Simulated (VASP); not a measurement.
# AlN: relaxation of the cell

AlN, P6_3mc (no. 186), 4 atoms in the cell. LDA; PAW potentials Al, N (LDA set).

## Input

INCAR.step1:
```
SYSTEM = AlN
PREC = Accurate ; ENCUT = 720
EDIFF = 1E-8 ; ISMEAR = 0
SIGMA = 0.02 ; LREAL = .False.
LASPH = .True. ; ALGO = Normal
NELM = 120 ; LWAVE = .False.
LCHARG = .False. ; GGA = CA
IBRION = 2 ; ISIF = 3
NSW = 60 ; EDIFFG = -0.005
KPAR = 4
```

INCAR.step2, as INCAR.step1 but for:
```
- IBRION = 2
- EDIFFG = -0.005
+ IBRION = 1
+ EDIFFG = -0.001
```

KPOINTS:
```
k-points
0
Gamma
  11 11 6
```

POSCAR.step1:
```
AlN
1.0
    3.1130000000      0.0000000000      0.0000000000
   -1.5565000000      2.6959370820      0.0000000000
    0.0000000000      0.0000000000      4.9810000000
Al N
2 2
Direct
    0.6666666667      0.3333333333      0.5000000000
    0.3333333333      0.6666666667      0.0000000000
    0.6666666667      0.3333333333      0.8800000000
    0.3333333333      0.6666666667      0.3800000000
```

Commands (each step's output is kept before the next begins):
```
cat potpaw_LDA.64/Al/POTCAR potpaw_LDA.64/N/POTCAR > POTCAR
cp INCAR.step1 INCAR
cp POSCAR.step1 POSCAR
mpirun -np 4 vasp_std > vasp.out
cp CONTCAR POSCAR
cp INCAR.step2 INCAR
mpirun -np 4 vasp_std > vasp.out
```

## Result

- Volume (A^3): 40.939
- Pressure left (GPa): -0.01
- Ionic steps: 10
- SCF steps in all: 77

Ionic steps:

| Step | Energy (eV) | Largest force (eV/A) | Volume (A^3/atom) | Pressure (GPa) | SCF steps |
|---|---|---|---|---|---|
| 1 | -32.83639 | 0.1193 | 10.4507 | -4.23 | 14 |
| 2 | -32.83742 | 0.0858 | 10.0390 | 4.33 | 9 |
| 3 | -32.84903 | 0.0196 | 10.2374 | -0.02 | 8 |
| 4 | -32.84903 | 0.0175 | 10.2332 | 0.07 | 6 |
| 5 | -32.84916 | 0.0116 | 10.2314 | 0.09 | 5 |
| 6 | -32.84920 | 0.0058 | 10.2297 | 0.10 | 5 |
| 7 | -32.84920 | 0.0063 | 10.2299 | 0.10 | 4 |
| 8 | -32.84920 | 0.0065 | 10.2402 | -0.11 | 6 |
| 9 | -32.84921 | 0.0001 | 10.2348 | 0.00 | 6 |
| 10 | -32.84814 | 0.0001 | 10.2348 | -0.01 | 14 |

The volume after each pass is 10.2348, 10.2348 A^3/atom.

VASP 6.6.1 took 48 s on 4 cores (Intel Xeon Platinum 8488C (Sapphire Rapids)), a shared host.
